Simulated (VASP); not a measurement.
# HfH2 in VASP: notebook, part 2 of 2

VASP 6.6.1. Earlier steps stand in the parts before.

## Step 5: Molecular dynamics, r2SCAN

Contents of POSCAR:

```
HfH2
1.0
   -3.4780000000      3.4780000000      4.3610000000
    1.7390000000     -1.7390000000      2.1805000000
    1.7390000000      1.7390000000     -2.1805000000
Hf H
2 4
Direct
    0.0000000000      0.0000000000      0.0000000000
    0.5000000000      0.0000000000      0.0000000000
    0.3750000000      0.2500000000      0.5000000000
    0.1250000000      0.7500000000      0.5000000000
    0.8750000000      0.2500000000      0.5000000000
    0.6250000000      0.7500000000      0.5000000000
```

Contents of INCAR.step1:

```
SYSTEM = HfH2
ALGO = Normal ; EDIFF = 1E-5
ENCUT = 390 ; GGA = PE
GGA_COMPAT = .FALSE. ; ISMEAR = 1
ISYM = 0 ; LASPH = .TRUE.
LCHARG = .FALSE. ; LREAL = .FALSE.
LWAVE = .TRUE. ; MAXMIX = 40
NBANDS = 21 ; NELM = 120
NELMIN = 4 ; PREC = Normal
SIGMA = 0.1
```

Contents of INCAR.step2:

```
SYSTEM = HfH2
ALGO = Normal ; EDIFF = 1E-5
ENCUT = 390 ; GGA_COMPAT = .FALSE.
IBRION = 0 ; ISIF = 2
ISMEAR = 1 ; ISTART = 1
ISYM = 0 ; LANGEVIN_GAMMA = 10 10
LASPH = .TRUE. ; LCHARG = .FALSE.
LMIXTAU = .TRUE. ; LREAL = .FALSE.
LWAVE = .FALSE. ; MAXMIX = 40
MDALGO = 3 ; METAGGA = R2SCAN
NBANDS = 21 ; NELM = 120
NELMIN = 4 ; NSW = 15
POTIM = 0.5 ; PREC = Normal
RANDOM_SEED = 51 0 0 ; SIGMA = 0.1
TEBEG = 300.0 ; TEEND = 300.0
```

Contents of KPOINTS:

```
k-points
0
G
  3 3 3
  0 0 0
```

Potentials or basis: VASP PAW PBE potentials, release 64 (Hf_pv, H).

Run with:

```sh
cat potpaw_PBE.64/Hf_pv/POTCAR potpaw_PBE.64/H/POTCAR > POTCAR
cp INCAR.step1 INCAR
mpirun -np 1 vasp_std > vasp.out
cp INCAR.step2 INCAR
mpirun -np 1 vasp_std > vasp.out
```

OUTCAR:

```text
SYSTEM = HfH2
   EDIFF = 1E-5
   ENCUT = 390
   IBRION = 0
   ISIF = 2
   ISMEAR = 1
   ISTART = 1
   ISYM = 0
   LASPH = .TRUE.
   LREAL = .FALSE.
   METAGGA = R2SCAN
   NELM = 120
   NELMIN = 4
   NSW = 15
   POTIM = 0.5
   PREC = Normal
   TEBEG = 300.0

 ion  position               nearest neighbor table
   1  0.000  0.000  0.000-   4 2.05   5 2.05   4 2.05   5 2.05   4 2.05   3 2.05   6 2.05   5 2.05
                             2 3.29   2 3.29   2 3.29   2 3.29   2 3.48   2 3.48
   2  0.500  0.000  0.000-   3 2.05   6 2.05   3 2.05   6 2.05   5 2.05   4 2.05   6 2.05   3 2.05
                             1 3.29   1 3.29   1 3.29   1 3.29   1 3.48   1 3.48
   3  0.375  0.250  0.500-   2 2.05   2 2.05   1 2.05   2 2.05
   4  0.125  0.750  0.500-   1 2.05   1 2.05   2 2.05   1 2.05
   5  0.875  0.250  0.500-   1 2.05   1 2.05   1 2.05   2 2.05
   6  0.625  0.750  0.500-   2 2.05   2 2.05   1 2.05   2 2.05

IMPORTANT INFORMATION: All symmetrisations will be switched off!
NOSYMM: (Re-)initialisation of all symmetry stuff for point group C_1.

----------------------------------------------------------------------------------------

                                     Primitive cell

  volume of cell :      52.7528

  direct lattice vectors                    reciprocal lattice vectors
[... 141 lines left out ...]
  Total       -0.3692403     -1.3638573     -2.5878951     -0.0000015      1.3764330      0.0000795
  in kB      -11.2143590    -41.4223057    -78.5980924     -0.0000469     41.8042483      0.0024144
  external PRESSURE =     -43.7449190 kB  Pullay stress =       0.0000000 kB
[... 127 lines left out ...]
  ENERGY OF THE ELECTRON-ION-THERMOSTAT SYSTEM (eV)
  ---------------------------------------------------
% ion-electron   TOTEN  =      -107.406604  see above
  kinetic energy EKIN   =         0.225294
  kin. lattice  EKIN_LAT=         0.000000  (temperature  290.49 K)
  nose potential ES     =         0.000000
  nose kinetic   EPS    =         0.000000
  ---------------------------------------------------
  total energy   ETOTAL =      -107.181310 eV

[... ionic steps 4 to 12 ...]

--------------------------------------- Ionic step       13  -------------------------------------------

 number of electron      23.9999984 magnetization

------------------------ aborting loop because EDIFF is reached ----------------------------------------
[... 95 lines left out ...]
--------------------------------------- Ionic step       15  -------------------------------------------

 number of electron      23.9999987 magnetization

 Free energy of the ion-electron system (eV)
  ---------------------------------------------------
  ext. energy  EPLUGINS =         0.00000000
  ---------------------------------------------------
  free energy    TOTEN  =      -107.29916095 eV

  energy without entropy =     -107.29658200  energy(sigma->0) =     -107.29830130

 E-fermi :   5.4738     XC(G=0): -12.1858

 val. band max:        5.2427914580   @ k =   0.0000   0.0000   0.0000
 cond. band min:       5.5015136501   @ k =  -0.3333  -0.3333   0.3333
 fundamental gap:      0.2587221921
 Fermi energy:         5.4738036685

 k-point     1 :       0.0000    0.0000    0.0000
  band No.  band energies     occupation
      1     -27.4383      2.00000
      2     -26.9583      2.00000
      3     -26.8669      2.00000
      4     -26.8434      2.00000
      5     -26.8370      2.00000
      6     -26.7922      2.00000
[... 364 lines left out ...]
  ENERGY OF THE ELECTRON-ION-THERMOSTAT SYSTEM (eV)
  ---------------------------------------------------
% ion-electron   TOTEN  =      -107.299161  see above
  kinetic energy EKIN   =         0.129307
  kin. lattice  EKIN_LAT=         0.000000  (temperature  166.73 K)
  nose potential ES     =         0.000000
  nose kinetic   EPS    =         0.000000
  ---------------------------------------------------
  total energy   ETOTAL =      -107.169854 eV
```

OUTCAR.step1:

```text
SYSTEM = HfH2
   EDIFF = 1E-5
   ENCUT = 390
   GGA = PE
   ISMEAR = 1
   ISYM = 0
[... 524 lines left out ...]
     -0.00000      1.73900      1.09025         0.000002     -0.065330     -0.015539
      1.73900     -0.00000      1.09025         0.000004      0.065325      0.015537
     -1.73900      3.47800      3.27075         0.000001     -0.065324     -0.015535
      0.00000      1.73900      3.27075         0.000000      0.065330      0.015540
 -----------------------------------------------------------------------------------
    total drift:                               -0.000011     -0.000002     -0.000007

  FREE ENERGIE OF THE ION-ELECTRON SYSTEM (eV)
  ---------------------------------------------------
  free  energy   TOTEN  =       -36.3173025138 eV

  energy  without entropy=      -36.3154062443  energy(sigma->0) =      -36.31667042
```

Run time: 2.3 min. Hardware: 1 thread of Intel Xeon Platinum 8488C (Sapphire Rapids), shared host; peak memory 0.15 GiB.

The path:
| step | potential energy change (eV) | largest force (eV/Å) | pressure (GPa) | volume (Å³) | temperature (K) |
| --- | --- | --- | --- | --- | --- |
| 1 | 0.0000 | 0.0723 | -4.37 | 52.75 | 300 |
| 2 | 0.0012 | 0.1331 | -4.36 | 52.75 | 296 |
| 3 | 0.0052 | 0.2062 | -4.33 | 52.75 | 290 |
| 4 | 0.0118 | 0.2852 | -4.29 | 52.75 | 287 |
| 5 | 0.0215 | 0.3715 | -4.23 | 52.75 | 273 |
| 6 | 0.0339 | 0.4558 | -4.16 | 52.75 | 258 |
| 7 | 0.0489 | 0.5427 | -4.06 | 52.75 | 243 |
| 8 | 0.0639 | 0.6060 | -3.97 | 52.75 | 220 |
| 9 | 0.0787 | 0.6627 | -3.87 | 52.75 | 198 |
| 10 | 0.0912 | 0.7050 | -3.78 | 52.75 | 175 |
| 11 | 0.1013 | 0.7588 | -3.71 | 52.75 | 161 |
| 12 | 0.1091 | 0.8029 | -3.65 | 52.75 | 151 |
| 13 | 0.1138 | 0.8379 | -3.62 | 52.75 | 141 |
| 14 | 0.1154 | 0.8533 | -3.59 | 52.75 | 150 |
| 15 | 0.1126 | 0.8517 | -3.60 | 52.75 | 167 |

Caveat: the k points lie up to 0.71 Å⁻¹ apart; the PAW data sets were made with another functional, which shifts forces and pressure a little; spin-orbit coupling is left out, which moves the levels of the heavy elements.

## Step 6: Summary

```csv
task,cell,cutoff (eV),gap on the mesh (eV),pressure (GPa),largest force (eV/Å)
single point,"as given, atomic positions A",440,none,-3.7,0.64
single point,"as given, atomic positions B",440,none,-3.2,1.05
single point,"as given, atomic positions C",440,none,-3.0,1.04
molecular dynamics,"as given, atomic positions D",390,-,-,-
```

Alike in all rows: level r2SCAN; potentials or basis VASP PAW PBE potentials, release 64 (Hf_pv, H); no spin polarisation; k mesh 3 × 3 × 3; smearing methfessel-paxton 0.1 eV.

Caveats: all runs use coarse meshes; the PAW data sets were made with another functional, which shifts forces and pressure a little; spin-orbit coupling is left out, which moves the levels of the heavy elements.

Total energies depend on the potentials used, so only differences within one code and one set of settings carry meaning.
